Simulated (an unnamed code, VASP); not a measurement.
**AlAs: VASP beside the unnamed code**

Wanted: the spread between two codes on one cell, functional and k mesh.

Main program and level: unnamed code; plane waves, with VASP 6.6.1 beside it; single point at LDA and dielectric response at LDA.

## 1. Set-up

Symmetry: F-43m, No. 216, cubic system. The conventional cell has a = 5.661 Å, b = 5.661 Å, c = 5.661 Å, α = 90.00°, β = 90.00°, γ = 90.00°. Nearest to As lie 4 Al at 2.45 Å. Al has 4 As at 2.45 Å nearest. Farther neighbours are not listed.

## 2. VASP: single point, LDA

A single point gives forces, pressure and levels at one fixed geometry, so differences don't come from the geometry; what else differs is listed under the comparison.

Lines of VASP's logs that name or quote its potential files are left out.

File INCAR:

```
SYSTEM = AlAs
PREC = Accurate
ENCUT = 400
EDIFF = 1E-07
NELM = 100
ISMEAR = 0
SIGMA = 0.01
LREAL = .FALSE.
ALGO = Normal
GGA = CA
NBANDS = 10
LORBIT = 11
LWAVE = .FALSE.
LCHARG = .FALSE.
KPAR = 4
```

File POSCAR:

```
AlAs
1.0
    0.0000000000      2.8304000000      2.8304000000
    2.8304000000      0.0000000000      2.8304000000
    2.8304000000      2.8304000000      0.0000000000
As Al
1 1
Direct
    0.7500000000      0.7500000000      0.7500000000
    0.0000000000      0.0000000000      0.0000000000
```

File KPOINTS:

```
Automatic mesh
0
Gamma
9 9 9
0 0 0
```

The projector-augmented-wave data sets are As and Al (PBE family, release 64).

Started as:

```bash
> mpirun -np 4 vasp_std
```

Numbers of over 12 decimals in the logs are rounded to 6 here.

The log of the run:

```text
[banner, memory and clock lines left out]
running    4 mpi-ranks, on    1 nodes
 distrk:  each k-point on    1 cores,    4 groups
 distr:  one band on    1 cores,    1 groups

 POSCAR found type information on POSCAR AsAl
 POSCAR found :  2 types and       2 ions
|                                                                             |
|               ----> ADVICE to this user running VASP <----                  |
|                                                                             |
|     You enforced a specific xc type in the INCAR file but a different       |
|     [... a line on the potential file left out ...]
|     I HOPE YOU KNOW WHAT YOU ARE DOING!                                     |
|                                                                             |

 LDA part: xc-table for (Slater(with rela. corr.)+CA(PZ))
 , standard interpolation
 POSCAR, INCAR and KPOINTS ok, starting setup
 FFT: planning ... GRIDC
 FFT: planning ... GRID_SOFT
 FFT: planning ... GRID
 WAVECAR not read
 entering main loop
       N       E                     dE             d eps       ncg     rms          rms(c)
DAV:   1     0.924260701519E+01    0.92426E+01   -0.26115E+03   716   0.477E+02
DAV:   2    -0.101202907692E+02   -0.19363E+02   -0.18358E+02   952   0.794E+01
DAV:   3    -0.108349008429E+02   -0.71461E+00   -0.71367E+00   852   0.160E+01
DAV:   4    -0.108402935954E+02   -0.53928E-02   -0.53924E-02   824   0.170E+00
DAV:   5    -0.108403893307E+02   -0.95735E-04   -0.95735E-04   848   0.214E-01    0.316E+00
DAV:   6    -0.105708101492E+02    0.26958E+00   -0.45754E-01   766   0.260E+00    0.178E+00
DAV:   7    -0.105128524960E+02    0.57958E-01   -0.19760E-01   804   0.182E+00    0.659E-01
DAV:   8    -0.105093022574E+02    0.35502E-02   -0.13631E-02   756   0.574E-01    0.811E-02
DAV:   9    -0.105092595125E+02    0.42745E-04   -0.74497E-04   778   0.147E-01    0.397E-02
DAV:  10    -0.105092720914E+02   -0.12579E-04   -0.34931E-05   790   0.330E-02    0.100E-02
DAV:  11    -0.105092732858E+02   -0.11943E-05   -0.29404E-06   852   0.942E-03    0.580E-03
DAV:  12    -0.105092729650E+02    0.32083E-06   -0.14059E-06   768   0.484E-03    0.980E-04
DAV:  13    -0.105092729694E+02   -0.44604E-08   -0.39218E-08   424   0.136E-03
   1 F= -.10509273E+02 E0= -.10509273E+02  d E =-.100453E-52
```

Parts of OUTCAR (step 2):

```text
ion  position               nearest neighbor table
   1  0.750  0.750  0.750-   2 2.45   2 2.45   2 2.45   2 2.45
   2  0.000  0.000  0.000-   1 2.45   1 2.45   1 2.45   1 2.45

  LATTYP: Found a face centered cubic cell.
 ALAT       =     5.6608000000

 Subroutine GETGRP returns: Found 24 space group operations
 (whereof 24 operations were pure point group operations)

The static configuration has the point symmetry T_d .

 Found     35 irreducible k-points:

   k-points           NKPTS =     35   k-points in BZ     NKDIM =     35   number of bands    NBANDS=     10

   dimension x,y,z NGX =    28 NGY =   28 NGZ =   28
   dimension x,y,z NGXF=    56 NGYF=   56 NGZF=   56

   ENCUT  =  400.0 eV  29.40 Ry    5.42 a.u.   6.53  6.53  6.53*2*pi/ulx,y,z

   NELECT =       8.0000    total number of electrons

 k-points in reciprocal lattice and weights: Automatic mesh
   0.00000000  0.00000000  0.00000000       0.001
   0.11111111  0.00000000  0.00000000       0.011
   0.22222222  0.00000000  0.00000000       0.011
   0.33333333  0.00000000  0.00000000       0.011
   0.44444444  0.00000000  0.00000000       0.011
   0.11111111  0.11111111  0.00000000       0.008
   0.22222222  0.11111111  0.00000000       0.033
   0.33333333  0.11111111  0.00000000       0.033
   0.44444444  0.11111111  0.00000000       0.033
[...]
-0.33333333  0.44444444  0.11111111       0.033
  -0.33333333  0.44444444  0.22222222       0.033

 average (electrostatic) potential at core
       1 -49.3172       2 -75.7055

 E-fermi :   3.7736

 k-point     1 :       0.0000    0.0000    0.0000
  band No.  band energies     occupation
      1      -8.2297      2.00000
      2       3.6680      2.00000
      3       3.6680      2.00000
      4       3.6680      2.00000
      5       5.5657      0.00000
      6       7.9165      0.00000
      7       7.9165      0.00000
      8       7.9165      0.00000
      9      12.2975      0.00000
    ...

 k-point     2 :       0.1111    0.0000    0.0000
  band No.  band energies     occupation
      1      -8.1086      2.00000
      2       2.4341      2.00000
      3       3.5370      2.00000
      4       3.5370      2.00000
      5       6.2902      0.00000
      6       8.1473      0.00000
      7       8.1473      0.00000
      8       8.1778      0.00000
      9      12.1593      0.00000
    ...

 k-point     3 :       0.2222    0.0000    0.0000
  band No.  band energies     occupation
      1      -7.7657      2.00000
      2       0.6649      2.00000
      3       3.2584      2.00000
      4       3.2584      2.00000
      5       6.2600      0.00000
      6       8.5041      0.00000
      7       8.5041      0.00000
      8       9.5841      0.00000
      9      11.8600      0.00000
    ...

  Total       -0.1774924     -0.1774924     -0.1774924      0.0000000      0.0000000     -0.0000000
  in kB       -6.2707115     -6.2707115     -6.2707115      0.0000000      0.0000000     -0.0000000
  external PRESSURE =      -6.2707115 kB  Pullay stress =       0.0000000 kB

  energy-cutoff  :      400.00
  volume of cell :       45.35
      direct lattice vectors                 reciprocal lattice vectors
     0.000000000  2.830400000  2.830400000    -0.176653477  0.176653477  0.176653477
     2.830400000  0.000000000  2.830400000     0.176653477 -0.176653477  0.176653477
     2.830400000  2.830400000  0.000000000     0.176653477  0.176653477 -0.176653477

 POSITION                                       TOTAL-FORCE (eV/Angst)
 -----------------------------------------------------------------------------------
      4.24560      4.24560      4.24560        -0.000000     -0.000000     -0.000000
      0.00000      0.00000      0.00000         0.000000      0.000000      0.000000
 -----------------------------------------------------------------------------------
    total drift:                               -0.000000     -0.000000     -0.000000

  FREE ENERGIE OF THE ION-ELECTRON SYSTEM (eV)
  ---------------------------------------------------
  free  energy   TOTEN  =       -10.5092729694 eV

  energy  without entropy=      -10.5092729694  energy(sigma->0) =      -10.50927297

 total charge
# of ion       s       p       d       tot
------------------------------------------
    1        1.205   1.687   0.024   2.916
    2        0.399   0.369   0.000   0.768
--------------------------------------------------
tot          1.604   2.056   0.024   3.685

[... 3 further parts left out ...]
```

The run ends at a pressure of -0.63 GPa.

## 3. The unnamed code: single point, LDA

The unnamed code runs on its default PAW (the set named soft_2) files.

The same cell, functional (in two slightly different forms), mesh and smearing now go to the unnamed code, which takes its cutoff from its data sets.

File input.yaml:

```yaml
crystal:
  lattice:
    - [0.0, 2.8304, 2.8304]
    - [2.8304, 0.0, 2.8304]
    - [2.8304, 2.8304, 0.0]
  atoms:
    - { symbol: As, position: [0.75, 0.75, 0.75] }
    - { symbol: Al, position: [0.0, 0.0, 0.0] }
hamiltonian:
  xc: lda
  pseudopotentials: { kind: paw }
kpoints:
  mp_grid: { grid: [9, 9, 9] }
scf:
  occupations: { method: gaussian, width: 0.01 }
  n_extra_bands: 4
output:
  forces: true
  stress: true
  eigenvalues: true
  write_density: true
  write_potential: true
  elf: true
  volumetric_format: npy
```

Started as:

```bash
> dft run input.yaml --threads 2 --pin off --max-ram 4608MiB --backend cpu --events-out ev --progress --plain --runs-dir out
```

The log of the run:

```text
scf.n_extra_bands = 4 over 9 filled bands (N_el = 18.0): the run solves 13 bands
Engine: dft, aarch64-unknown-linux-gnu
Pseudopotentials: kind: paw
Pseudopotential: As, paw, valence charge 15, recommended cutoff 420 eV (normal), As.paw
Pseudopotential: Al, paw, valence charge 3, recommended cutoff 420 eV (normal), Al.paw
Functional definition: SPW92
  exchange = slater_x
  correlation = pw_c
Crystal: 2 atoms, lattice volume = 45.350 Å³
Basis set: ecut = 420 eV, 893 PW (Γ)
Bands: 13, of which v1, the nominal top of the filled ones, is band 9 counted from 1 (8 counted from 0)
Symmetry: 24 space group operations
Space group: F-43m (ITA 216), of the structure as read, at distance tolerance 3.6e-5 Å
k-points: 35 of 729 (time reversal used)
Non-local potential: As, projectors of the file, l = 0: 2, l = 1: 2, l = 2: 3, l = 3: 1
Non-local potential: Al, projectors of the file, l = 0: 2, l = 1: 2, l = 2: 1
PAW form: soft (Blöchl's): semilocal exchange-correlation on the pseudo side does not see the compensation charge
PAW frozen core: As, regenerated for the run's functional, and the local potential with it (the file was generated under x = pbe(κ = 0.804, μ = 0.219515), c = pbe(β = 0.066725))
PAW frozen core: Al, regenerated for the run's functional, and the local potential with it (the file was generated under x = pbe(κ = 0.804, μ = 0.219515), c = pbe(β = 0.066725))
PAW one-centre angular grid: As, 590 points (default); XC on 64 Gauss nodes
PAW one-centre angular grid: Al, 110 points (default); XC on 64 Gauss nodes
Initial density: superposition of atomic densities (neutral atoms: chi_scale 0, normalization atom), corrected by the library's trained network
Initial wavefunctions: pseudopotential atomic-orbital guess
Functional: x = slater, c = lda
SCF iter   1: F=—  HF=-5287.489203 eV  |F-HF|=—  |Δ(HF+E_count)|=         —  Δρ=4.03e-3  dr2=4.09e-3  ethr=1.77e-3  ⟨swp⟩=6.0  Hψ=2858  notcnv=0
preconditioner: auto → none  [insulator: Δε(μ)=1.409 eV  Ē_g=9.854 eV  σ=0.010 eV  W_gap=1.00  n_scr=14 (ndim 8)  ℏωp=15.6 eV  f_vac=0.006  D(μ)=0.00/eV (n_scr^D=0)  ε∞_Penn≈3.5]
SCF iter   2: F=—  HF=-5287.488239 eV  |F-HF|=—  |Δ(HF+E_count)|=   9.64e-4  Δρ=2.01e-3  dr2=8.72e-4  ethr=2.27e-5  ⟨swp⟩=2.3  Hψ=919  notcnv=0
SCF iter   3: F=—  HF=-5287.488133 eV  |F-HF|=—  |Δ(HF+E_count)|=   1.06e-4  Δρ=2.02e-4  dr2=2.61e-5  ethr=4.85e-6  ⟨swp⟩=1.6  Hψ=481  notcnv=0
SCF iter   4: F=—  HF=-5287.488128 eV  |F-HF|=—  |Δ(HF+E_count)|=   5.41e-6  Δρ=2.66e-5  dr2=2.95e-7  ethr=1.45e-7  ⟨swp⟩=2.0  Hψ=564  notcnv=0
SCF iter   5: F=—  HF=-5287.488128 eV  |F-HF|=—  |Δ(HF+E_count)|=   8.18e-8  Δρ=8.43e-6  dr2=3.93e-8  ethr=1.64e-9  ⟨swp⟩=2.0  Hψ=770  notcnv=0
SCF iter   6: F=-5287.488128 eV  HF=-5287.488128 eV  |F-HF|=3.69e-9  |Δ(HF+E_count)|=   6.04e-8  Δρ=2.69e-6  dr2=2.74e-9  ethr=2.19e-10  ⟨swp⟩=7.0  Hψ=2481  notcnv=0
SCF 1 converged in 6 iterations: F = -5287.488128 eV  dr2 = 2.74e-9
  greatest PAW one-centre occupation: 0.999 electrons in one spin orbital (limit 2), on the As atom at site 0 (counted from 0), in its partial waves of l = 2
SCF converged after 6 iterations
Free energy (F): -5287.488128 eV
Harris-Foulkes:  -5287.488128 eV  (|F-HF|=3.69e-9)
Internal energy: -5287.488128 eV  (E = F + TS)
E sigma→0 (E₀):  -5287.488128 eV
Fermi energy:    6.830263 eV
--- Per-component energies (eV) ---
  E_band       = -272.490275
  E_kinetic    = 127.306513
  E_local      = -2122.468268  (includes V_loc(G=0)·N_el)
  E_nonlocal   = -654.136014
  E_hartree    = 1131.857086
  E_xc         = -118.391348
  E_vxc        = -109.048721  (∫ρ·V_xc dr)
  E_paw        = -2197.450990  (= ΣΔE_a)
  E_vpaw       = 222.140337  (= ΣTr[D̂ρ^β])
  E_aug_tail   = 0.000005  (compensation charges beyond the density's cutoff)
  E_ewald      = -1456.336059
  E_core_change = 2.130947  (= ΣΔE_core)
  E_smearing   = -0.000000  (= −TS)
  E_closure    = 0.000000  (closes the sum)
  Σ components = -5287.488128   (vs F -5287.488128, Δ=0.00e0)
--- Forces (eV/Å), atoms counted from 1 ---
  atom   1  As     0.00000000    -0.00000000     0.00000000
  atom   2  Al    -0.00000000     0.00000000    -0.00000000
  max |Σ_I F_I| component: 1.91e-16 eV/Å
--- Stress (GPa, compression-positive) ---
       -1.227921       0.000000      -0.000000
        0.000000      -1.227921       0.000000
        0.000000       0.000000      -1.227921
  P = ⅓ Tr σ = -1.2279 GPa (-12.279 kbar)
--- Band table (eV; the first three rows and the last of 35) ---
  k-point 0: bands = [... 5 lower, -5.7892, 6.1204, 6.1204, 6.1204, 7.9694, 10.3879, 10.3879, 10.3879]
  k-point 1: bands = [... 5 lower, -5.6688, 4.8833, 5.9909, 5.9909, 8.7099, 10.6168, 10.6168, 10.6370]
  k-point 2: bands = [... 5 lower, -5.3286, 3.1210, 5.7151, 5.7151, 8.6987, 10.9714, 10.9714, 12.0228]
  k-point 34: bands = [... 5 lower, -3.8663, 1.0448, 2.8845, 3.5543, 10.1627, 11.2671, 11.5079, 13.2343]
```

Elapsed: 1.5 s, on 2 threads of Arm Neoverse V1, shared host; peak memory 0.3 GiB.

Reading the cycles: dr2 is the Hartree energy of the density residual (eV), the measure of convergence; HF is the Harris–Foulkes estimate of the energy, which meets the free energy F at convergence.

The run ends at a pressure of -1.23 GPa.

## 4. Differences

Known differences besides the PAW data sets themselves: the two LDA forms differ slightly; the data sets hold 18 valence electrons in the unnamed code (default PAW (the set named soft_2) files) and 8 in VASP; the cutoff is 420 eV in the unnamed code and 400 eV in VASP; the unnamed code makes its cores anew for this functional, VASP keeps those of its PBE data sets. Total energies have different zeros and are not compared.

Compared:

```tsv
quantity	unnamed code	VASP	difference
pressure (GPa)	-1.23	-0.63	-0.60
gap on the k mesh (eV)	1.420	1.401	+0.018
```

## 5. Further runs

An all-electron run, which needs no data sets, serves as referee.

```tsv
run	difference in gap on the k mesh (eV)
as above	0.018
The unnamed code's all-electron LAPW method	0.017
```

The further unnamed-code run took 9.6 s on 2 threads of Arm Neoverse V1, shared host.

## 6. The unnamed code: dielectric response, LDA

The response to a field tests empty states and converges slowly with the mesh.

input.yaml, the sections that differ from step 3:

```yaml
kpoints:
  mp_grid: { grid: [16, 16, 16] }
scf:
  occupations: { method: fixed }
dielectric:
  method: response
# crystal, hamiltonian: as in step 3
# output: removed
```

The log of the run:

```text
[...]
Crystal: 2 atoms, lattice volume = 45.350 Å³
Basis set: ecut = 420 eV, 893 PW (Γ), exchange–correlation on 54×54×54 points (8 copies of the dense FFT grid, shifted against one another)
Bands: 13, of which v1, the nominal top of the filled ones, is band 9 counted from 1 (8 counted from 0)
[... 1 set-up line as in the run before ...]
k-points: 621 of 4096 (irreducible under 4 space group operations, time reversal used)
[...]
site 0:
        -2.16066   -0.00000    0.00000
         0.00000   -2.16066    0.00000
         0.00000    0.00000   -2.16066
    site 1:
         2.16066    0.00000   -0.00000
        -0.00000    2.16066   -0.00000
        -0.00000   -0.00000    2.16066
  Z* charge neutrality: 1.918e-4 e pre-enforcement
  solved inside a basis spanned on kpoints, on 16×16×16 k-points, its susceptibility summed on 20×20×20: ε∞ is read to err by 2.7e-2, Z* by 1.6e-2 e (field_mesh: kpoints solves on kpoints); Z* is corrected for what the basis lacks
[key lines of the parts left out:]
SCF converged after 8 iterations
Free energy (F): -5287.488880 eV
Fermi energy:    6.119765 eV
```

It took 2 min on 2 threads; peak memory 1.3 GiB.

## 7. VASP: dielectric response, LDA

The same cell, functional (in two slightly different forms) and mesh now go to VASP, with its own data sets and cutoff.

File INCAR:

```
SYSTEM = AlAs
PREC = Accurate
ENCUT = 400
EDIFF = 1E-08
NELM = 100
ISMEAR = 0
SIGMA = 0.01
LREAL = .FALSE.
ALGO = Normal
GGA = CA
NBANDS = 10
LWAVE = .FALSE.
LCHARG = .FALSE.
KPAR = 4
LEPSILON = .TRUE.
```

POSCAR is that of step 2.

File KPOINTS:

```
Automatic mesh
0
Gamma
16 16 16
0 0 0
```

Started as:

```bash
> mpirun -np 4 vasp_std
```

The log of the run:

```text
[banner, memory and clock lines left out]
running    4 mpi-ranks, on    1 nodes
[...]
[... a notice as in an earlier step ...]

 LDA part: xc-table for (Slater(with rela. corr.)+CA(PZ))
 , standard interpolation
 POSCAR, INCAR and KPOINTS ok, starting setup
[...]
entering main loop
       N       E                     dE             d eps       ncg     rms          rms(c)
DAV:   1     0.936822322182E+01    0.93682E+01   -0.25718E+03  2980   0.474E+02
DAV:   2    -0.100850025482E+02   -0.19453E+02   -0.18594E+02  3800   0.812E+01
DAV:   3    -0.108352602673E+02   -0.75026E+00   -0.74916E+00  3606   0.165E+01
DAV:   4    -0.108406615214E+02   -0.54013E-02   -0.54009E-02  3432   0.164E+00
[...]
DAV:  11    -0.105100190692E+02   -0.11144E-05   -0.28160E-06  3498   0.925E-03    0.569E-03
DAV:  12    -0.105100187574E+02    0.31184E-06   -0.13724E-06  3146   0.479E-03    0.100E-03
DAV:  13    -0.105100187615E+02   -0.41832E-08   -0.40600E-08  3350   0.135E-03
   1 F= -.10510019E+02 E0= -.10510019E+02  d E =-.311492E-31
[...]
RMM:  10    -0.115035398596E+01   -0.10355E-05    0.98263E-08 19007   0.693E-05    0.140E-05
RMM:  11    -0.115035354522E+01    0.44074E-06    0.44688E-09 12275   0.400E-05    0.272E-06
 change of polarisation eV/A/(eV/A) component  2 :     0.377     2.136     0.376
 dielectric tensor                  component  2 :     1.503     9.525     1.500
 Linear response to external field, progress :
  Direction:   3
       N       E                     dE             d eps       ncg     rms          rms(c)
RMM:   1    -0.113411356498E+01   -0.11341E+01   -0.48394E+00 28543   0.322E+00
RMM:   2    -0.116131057972E+01   -0.27197E-01   -0.12409E-02 20309   0.571E-01    0.147E+00
RMM:   3    -0.110646889961E+01    0.54842E-01   -0.36317E-02 20284   0.830E-01    0.812E-01
RMM:   4    -0.113725862892E+01   -0.30790E-01   -0.36540E-02 20376   0.870E-01    0.144E-01
[...]
RMM:   9    -0.115035319938E+01   -0.15963E-05   -0.17449E-08 21866   0.364E-04    0.384E-05
RMM:  10    -0.115035354186E+01   -0.34248E-06   -0.10386E-07 18964   0.694E-05    0.140E-05
RMM:  11    -0.115035365943E+01   -0.11757E-06   -0.86577E-08 12231   0.400E-05    0.273E-06
 change of polarisation eV/A/(eV/A) component  3 :     0.328     0.518     2.136
 dielectric tensor                  component  3 :     1.309     2.066     9.525
 Born effective charges drift removed
```

OUTCAR, selected parts (step 7):

```text
  Total       -0.1767310     -0.1767310     -0.1767310      0.0000000      0.0000000     -0.0000000
  in kB       -6.2438112     -6.2438112     -6.2438112      0.0000000      0.0000000     -0.0000000
  external PRESSURE =      -6.2438112 kB  Pullay stress =       0.0000000 kB

 MACROSCOPIC STATIC DIELECTRIC TENSOR (including local field effects in DFT)
 ------------------------------------------------------
           9.524570    -0.000000     0.000000
          -0.000000     9.524570    -0.000000
           0.000000    -0.000000     9.524570
 ------------------------------------------------------

[... 2 parts as in an earlier step ...]

[... 1 further part left out ...]
```

## 8. Comparison

What differs besides the data sets and the points named for the pairs above, as far as they apply: VASP's response is taken on the typed mesh, the unnamed code refines its own for the field response alone. Total energies have different zeros and are not compared.

Compared:

```tsv
quantity	unnamed code	VASP	difference
ε∞ xx	9.55	9.52	+0.22 %
ε∞ yy	9.55	9.52	+0.22 %
ε∞ zz	9.55	9.52	+0.22 %
Born charge of As1 (mean of the diagonal) (e)	-2.16	-2.14	-0.02
Born charge of Al2 (mean of the diagonal) (e)	2.16	2.14	+0.02
```

## 9. Results

| Item | Value |
| --- | --- |
| difference in gap on the k mesh (single point, LDA) | 0.018 eV |
| difference in pressure (single point, LDA) | -0.60 GPa |
| difference in ε∞ xx (dielectric response, LDA) | 0.22 % |

In words: The difference in pressure is -0.60 GPa (single point, LDA), within the 1 GPa picked in this series as the mark of a large difference. For single point, LDA: no further run halves the difference in gap on the k mesh; only the unnamed code's side was varied. The all-electron run, which needs no data set, lies 0.017 eV from VASP and 0.0014 eV from the unnamed code's PAW result, so it sides with the unnamed code. Differences of this kind measure data sets and numerical settings, not the functional's error against experiment.

[Lines on the potential files, build, host, timing and source positions are cut from VASP's logs without a mark.]

[Logs are printed without paths, hosts, clocks, repeated set-up lines and the standing remarks that a program may print on its own settings, such as how far it seeks lower states.]

[Hosts, paths, dates, database ids (printed as entryN), source tags and the programs' standing remarks are cut or masked in the printed files.]
